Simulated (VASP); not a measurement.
# KZrO3 (Pm-3m) in VASP: single point with r2SCAN

Aim: the single point of KZrO3 with r2SCAN.

All numbers are computed with VASP 6.6.1; they aren't measurements. Logs are shortened: lines on timing, memory, paths and dates and some standing lists are left out, and cuts for length are marked.

## Step 1: The cell of the first run

The structure is cubic, space group Pm-3m (No. 221). The conventional cell has a = 4.238 Å, b = 4.238 Å, c = 4.238 Å, α = 90.00°, β = 90.00°, γ = 90.00°. K (site symmetry m-3m) has 12 O at 3.00 Å and 8 Zr at 3.67 Å within 3.9 Å. Zr (site symmetry m-3m) has 6 O at 2.12 Å within 2.8 Å. Within 2.8 Å of O (site symmetry 4/mmm) lie 2 Zr at 2.12 Å.

## Step 2: Single point, r2SCAN

Contents of POSCAR:

```
KZrO3
1.0
    4.2382850000      0.0000000000      0.0000000000
    0.0000000000      4.2382850000      0.0000000000
    0.0000000000      0.0000000000      4.2382850000
K Zr O
1 1 3
Direct
    0.0000000000      0.0000000000      0.0000000000
    0.5000000000      0.5000000000      0.5000000000
    0.5000000000      0.5000000000      0.0000000000
    0.5000000000      0.0000000000      0.5000000000
    0.0000000000      0.5000000000      0.5000000000
```

Contents of INCAR.step1:

```
  PREC = Accurate
  ENCUT = 520
  ISMEAR = 0
  SIGMA = 0.2
  LREAL = F
  LASPH = T
  NELM = 60
  NBANDS = 28
  GGA = PE
  ALGO = Normal
  EDIFF = 1E-4
  LWAVE = T
  LCHARG = F
```

Contents of INCAR.step2:

```
  PREC = Accurate
  ENCUT = 520
  EDIFF = 1E-6
  ISMEAR = 0
  SIGMA = 0.2
  LREAL = F
  LASPH = T
  NELM = 60
  ALGO = Normal
  ISIF = 2
  LWAVE = F
  LCHARG = F
  METAGGA = R2SCAN
  LMIXTAU = T
  NBANDS = 28
  ISTART = 1
```

Contents of KPOINTS:

```
regular mesh
0
Gamma
  4 4 4
```

Potentials or basis: VASP PAW PBE potentials, release 64 (K_sv, Zr_sv, O).

Run with:

```
cat potpaw_PBE.64/K_sv/POTCAR potpaw_PBE.64/Zr_sv/POTCAR potpaw_PBE.64/O/POTCAR > POTCAR
cp INCAR.step1 INCAR
mpirun -np 1 vasp_std > vasp.out
cp INCAR.step2 INCAR
mpirun -np 1 vasp_std > vasp.out
```

OUTCAR:

```text
PREC = Accurate
   ENCUT = 520
   EDIFF = 1E-6
   ISMEAR = 0
   LREAL = F
   LASPH = T
   NELM = 60
   ISIF = 2
   METAGGA = R2SCAN
   ISTART = 1

 ion  position               nearest neighbor table
   1  0.000  0.000  0.000-   2 3.67   2 3.67   2 3.67   2 3.67   2 3.67   2 3.67   2 3.67   2 3.67

   2  0.500  0.500  0.500-   3 2.12   4 2.12   5 2.12   3 2.12   4 2.12   5 2.12   1 3.67   1 3.67
                             1 3.67   1 3.67   1 3.67   1 3.67   1 3.67   1 3.67
   3  0.500  0.500  0.000-   2 2.12   2 2.12
   4  0.500  0.000  0.500-   2 2.12   2 2.12
   5  0.000  0.500  0.500-   2 2.12   2 2.12

  LATTYP: Found a simple cubic cell.
 ALAT       =     4.2382850000

  Lattice vectors:

 A1 = (   4.2382850000,   0.0000000000,   0.0000000000)
 A2 = (   0.0000000000,   4.2382850000,   0.0000000000)
 A3 = (   0.0000000000,   0.0000000000,   4.2382850000)

Analysis of symmetry for initial positions (statically):
=====================================================================
 Subroutine PRICEL returns:
 Original cell was already a primitive cell.

 Routine SETGRP: Setting up the symmetry group for a
 simple cubic supercell.

 Subroutine GETGRP returns: Found 48 space group operations
 (whereof 48 operations were pure point group operations)
 out of a pool of 48 trial point group operations.

The static configuration has the point symmetry O_h .

Analysis of symmetry for dynamics (positions and initial velocities):
=====================================================================
 Subroutine PRICEL returns:
 Original cell was already a primitive cell.

 Routine SETGRP: Setting up the symmetry group for a
 simple cubic supercell.

 Subroutine GETGRP returns: Found 48 space group operations
 (whereof 48 operations were pure point group operations)
 out of a pool of 48 trial point group operations.

The dynamic configuration has the point symmetry O_h .

 Subroutine INISYM returns: Found 48 space group operations
 (whereof 48 operations are pure point group operations),
 and found     1 'primitive' translations

----------------------------------------------------------------------------------------

                                     Primitive cell

  volume of cell :      76.1326

  direct lattice vectors                    reciprocal lattice vectors
     4.238285000  0.000000000  0.000000000     0.235944492  0.000000000  0.000000000
     0.000000000  4.238285000  0.000000000     0.000000000  0.235944492  0.000000000
     0.000000000  0.000000000  4.238285000     0.000000000  0.000000000  0.235944492

  length of vectors
     4.238285000  4.238285000  4.238285000     0.235944492  0.235944492  0.235944492

  position of ions in fractional coordinates (direct lattice)
     0.000000000  0.000000000  0.000000000
     0.500000000  0.500000000  0.500000000
     0.500000000  0.500000000  0.000000000
     0.500000000  0.000000000  0.500000000
     0.000000000  0.500000000  0.500000000

  ion indices of the primitive-cell ions
   primitive index   ion index
                 1           1
                 2           2
                 3           3
                 4           4
                 5           5

----------------------------------------------------------------------------------------

 KPOINTS: regular mesh

Automatic generation of k-mesh.
 Grid dimensions read from file:
 generate k-points for:    4    4    4

 Generating k-lattice:

  Cartesian coordinates                     Fractional coordinates (reciprocal lattice)
     0.058986123  0.000000000  0.000000000     0.250000000  0.000000000  0.000000000
     0.000000000  0.058986123  0.000000000     0.000000000  0.250000000  0.000000000
     0.000000000  0.000000000  0.058986123     0.000000000  0.000000000  0.250000000

  Length of vectors
     0.058986123  0.058986123  0.058986123

  Shift w.r.t. Gamma in fractional coordinates (k-lattice)
     0.000000000  0.000000000  0.000000000

 Subroutine IBZKPT returns following result:
 ===========================================

 Found     10 irreducible k-points:

 Following reciprocal coordinates:
            Coordinates               Weight
  0.000000  0.000000  0.000000      1.000000
  0.250000  0.000000  0.000000      6.000000
  0.500000  0.000000  0.000000      3.000000
  0.250000  0.250000  0.000000     12.000000
  0.500000  0.250000  0.000000     12.000000
  0.500000  0.500000  0.000000      3.000000
  0.250000  0.250000  0.250000      8.000000
  0.500000  0.250000  0.250000     12.000000
  0.500000  0.500000  0.250000      6.000000
  0.500000  0.500000  0.500000      1.000000
   k-points           NKPTS =     10   k-points in BZ     NKDIM =     10   number of bands    NBANDS=     28
   number of dos      NEDOS =    301   number of ions     NIONS =      5
   total plane-waves  NPLWV =  32768
   dimension x,y,z NGX =    32 NGY =   32 NGZ =   32
   dimension x,y,z NGXF=    64 NGYF=   64 NGZF=   64
   ions per type =               1   1   3
   NGX,Y,Z   is equivalent  to a cutoff of  12.55, 12.55, 12.55 a.u.
   NGXF,Y,Z  is equivalent  to a cutoff of  25.10, 25.10, 25.10 a.u.
 SYSTEM =  unknown system
   PREC   = accura    normal or accurate (medium, high low for compatibility)
   ISTART =      1    job   : 0-new  1-cont  2-samecut
   ICHARG =      0    charge: 1-file 2-atom 10-const
   ISPIN  =      1    spin polarized calculation?
   LNONCOLLINEAR =      F non collinear calculations
   LSORBIT =      F    spin-orbit coupling
   LASPH  =      T    aspherical Exc in radial PAW
   ENCUT  =  520.0 eV  38.22 Ry    6.18 a.u.   7.88  7.88  7.88*2*pi/ulx,y,z
   NELM   =     60;   NELMIN=  2; NELMDL=  0     # of ELM steps
   EDIFF  = 0.1E-05   stopping-criterion for ELM
   LREAL  =      F    real-space projection
   EDIFFG = 0.1E-04   stopping-criterion for IOM
   NSW    =      0    number of steps for IOM
   IBRION =     -1    ionic relax: 0-MD 1-quasi-New 2-CG
   NFREE  =      0    steps in history (QN), initial steepest desc. (CG)
   ISIF   =      2    stress and relaxation
   ISYM   =      2    0-nonsym 1-usesym 2-fastsym
   POTIM  = 0.5000    time-step for ionic-motion
   TEBEG  =    0.0;   TEEND  =   0.0 temperature during run
   PSTRESS=    0.0 pullay stress
   NELECT =      39.0000    total number of electrons
   NUPDOWN=      -1.0000    fix difference up-down
   EMIN   =  10.00;   EMAX   =-10.00  energy-range for DOS
   EFERMI =   0.00;   METHOD = LEGACY
   ISMEAR =     0;   SIGMA  =   0.20  broadening in eV -4-tet -1-fermi 0-gaus
   EFERMI_NEDOS =   21; number of points for ismear=-14 and -15
   IALGO  =     38    algorithm
   IMIX   =      4    mixing-type and parameters
     AMIX     =   0.40;   BMIX     =  1.00
     AMIX_MAG =   1.60;   BMIX_MAG =  1.00
  volume/ion in A,a.u.               =      15.23       102.75
  Fermi-wavevector in a.u.,A,eV,Ry     =   1.309904  2.475360 23.345544  1.715849
  Thomas-Fermi vector in A             =   2.440471
   LORBIT       =      0    0 simple, 1 ext, 2 COOP (PROOUT), +10 PAW based schemes
   METAGGA = R2SCAN    functional components
   LHFCALC =     F    Hartree Fock is set to
   AEXX    =    0.0000 exact exchange contribution
   IVDW    =     0    specifies the selected vdW correction
   LEPSILON=     F    determine dielectric tensor
   LRPA    =     F    only Hartree local field effects (RPA)
 non-spin polarized calculation
 Gauss-broadening in eV      SIGMA  =   0.20
  energy-cutoff  :      520.00
  volume of cell :       76.13
 maximum number of plane-waves:      2103
 NGX is ok and might be reduce to    32
   NGX = 15   NGY = 15   NGZ = 15

 number of electron      38.9999982 magnetization

 Free energy of the ion-electron system (eV)
  ---------------------------------------------------
  ext. energy  EPLUGINS =         0.00000000
  ---------------------------------------------------
  free energy    TOTEN  =       -59.88452839 eV

  energy without entropy =      -59.77764657  energy(sigma->0) =      -59.83108748

 E-fermi :   1.1493     XC(G=0): -10.4426

 val. band max:        1.0912289075   @ k =   0.5000   0.2500   0.0000
 cond. band min:       1.1601453595   @ k =   0.5000   0.2500   0.2500
 fundamental gap:      0.0689164520
 Fermi energy:         1.1493369357

 k-point     1 :       0.0000    0.0000    0.0000
  band No.  band energies     occupation
      1     -47.3045      2.00000
      2     -27.2498      2.00000
      3     -24.6750      2.00000
      4     -24.6750      2.00000
      5     -24.6750      2.00000
      6     -15.9659      2.00000
[... 20 lines left out ...]
     27      10.0898      0.00000
     28      10.0898      0.00000

 k-point     2 :       0.2500    0.0000    0.0000
  band No.  band energies     occupation
      1     -47.3030      2.00000
      2     -27.2471      2.00000
      3     -24.7962      2.00000
      4     -24.6724      2.00000
      5     -24.6724      2.00000
      6     -15.9076      2.00000
[... 20 lines left out ...]
     27      10.5870      0.00000
     28      11.0178      0.00000

 k-point     3 :       0.5000    0.0000    0.0000
  band No.  band energies     occupation
      1     -47.3015      2.00000
      2     -27.2446      2.00000
      3     -24.9109      2.00000
      4     -24.6699      2.00000
      5     -24.6699      2.00000
      6     -15.9151      2.00000
[... 20 lines left out ...]
     27      11.1650      0.00000
     28      12.3553      0.00000

 k-point     4 :       0.2500    0.2500    0.0000
  band No.  band energies     occupation
      1     -47.3015      2.00000
      2     -27.2434      2.00000
      3     -24.7957      2.00000
      4     -24.7940      2.00000
      5     -24.6699      2.00000
      6     -15.8015      2.00000
[... 20 lines left out ...]
     27      11.0712      0.00000
     28      11.6274      0.00000

 k-point     5 :       0.5000    0.2500    0.0000
  band No.  band energies     occupation
      1     -47.3000      2.00000
      2     -27.2397      2.00000
      3     -24.9108      2.00000
      4     -24.7935      2.00000
      5     -24.6674      2.00000
      6     -15.7853      2.00000
[... 20 lines left out ...]
     27      11.6716      0.00000
     28      12.4960      0.00000

 k-point     6 :       0.5000    0.5000    0.0000
  band No.  band energies     occupation
      1     -47.2984      2.00000
      2     -27.2348      2.00000
      3     -24.9106      2.00000
      4     -24.9106      2.00000
      5     -24.6649      2.00000
      6     -15.7490      2.00000
[... 20 lines left out ...]
     27      12.8482      0.00000
     28      12.8482      0.00000

 k-point     7 :       0.2500    0.2500    0.2500
  band No.  band energies     occupation
      1     -47.3000      2.00000
      2     -27.2395      2.00000
      3     -24.7928      2.00000
      4     -24.7928      2.00000
      5     -24.7926      2.00000
      6     -15.4293      2.00000
[... 20 lines left out ...]
     27      11.7294      0.00000
     28      11.7294      0.00000

 k-point     8 :       0.5000    0.2500    0.2500
  band No.  band energies     occupation
      1     -47.2984      2.00000
      2     -27.2357      2.00000
      3     -24.9091      2.00000
      4     -24.7914      2.00000
      5     -24.7900      2.00000
      6     -15.3712      2.00000
[... 20 lines left out ...]
     27      12.0315      0.00000
     28      12.1394      0.00000

 k-point     9 :       0.5000    0.5000    0.2500
  band No.  band energies     occupation
      1     -47.2969      2.00000
      2     -27.2317      2.00000
      3     -24.9075      2.00000
      4     -24.9075      2.00000
      5     -24.7879      2.00000
      6     -15.2831      2.00000
[... 20 lines left out ...]
     27      12.2348      0.00000
     28      12.3706      0.00000

 k-point    10 :       0.5000    0.5000    0.5000
  band No.  band energies     occupation
      1     -47.2954      2.00000
      2     -27.2286      2.00000
      3     -24.9044      2.00000
      4     -24.9044      2.00000
      5     -24.9044      2.00000
      6     -14.7833      2.00000
[... 20 lines left out ...]
     27      12.1933      0.00000
     28      13.6446      0.00000

------------------------ aborting loop because EDIFF is reached ----------------------------------------

  FORCE on cell =-STRESS in cart. coord.  units (eV):
  Direction    XX          YY          ZZ          XY          YZ          ZX
  --------------------------------------------------------------------------------------
  -------------------------------------------------------------------------------------
  Total       -2.1908155     -2.1908155     -2.1908155      0.0000000      0.0000000      0.0000000
  in kB      -46.1047751    -46.1047751    -46.1047751      0.0000000      0.0000000      0.0000000
  external PRESSURE =     -46.1047751 kB  Pullay stress =       0.0000000 kB

 VOLUME and BASIS-vectors are now :
 -----------------------------------------------------------------------------
  energy-cutoff  :      520.00
  volume of cell :       76.13
      direct lattice vectors                 reciprocal lattice vectors
     4.238285000  0.000000000  0.000000000     0.235944492  0.000000000  0.000000000
     0.000000000  4.238285000  0.000000000     0.000000000  0.235944492  0.000000000
     0.000000000  0.000000000  4.238285000     0.000000000  0.000000000  0.235944492

 POSITION                                       TOTAL-FORCE (eV/Angst)
 -----------------------------------------------------------------------------------
      0.00000      0.00000      0.00000         0.000000      0.000000      0.000000
      2.11914      2.11914      2.11914         0.000000      0.000000      0.000000
      2.11914      2.11914      0.00000         0.000000      0.000000      0.000000
      2.11914      0.00000      2.11914         0.000000      0.000000      0.000000
      0.00000      2.11914      2.11914         0.000000      0.000000      0.000000
 -----------------------------------------------------------------------------------
    total drift:                                0.000000     -0.000000     -0.000000

  FREE ENERGIE OF THE ION-ELECTRON SYSTEM (eV)
  ---------------------------------------------------
  free  energy   TOTEN  =       -59.8845283888 eV

  energy  without entropy=      -59.7776465661  energy(sigma->0) =      -59.83108748
```

It took 45 s on 1 thread of Intel Xeon 6975P-C, shared host; peak memory 0.19 GiB.

Results:

* Free energy: -59.8845 eV
* Pressure: -4.6 GPa
* Band gap on the k mesh: zero (an odd number of electrons rules out a gap without spin polarisation)

Caveat: the k points lie up to 0.37 Å⁻¹ apart, too coarse for converged energies and pressures of a metal; the PAW data sets were made with another functional, which shifts forces and pressure a little; an odd number of electrons without spin polarisation forces a metal; a magnetic or distorted state may lie lower.
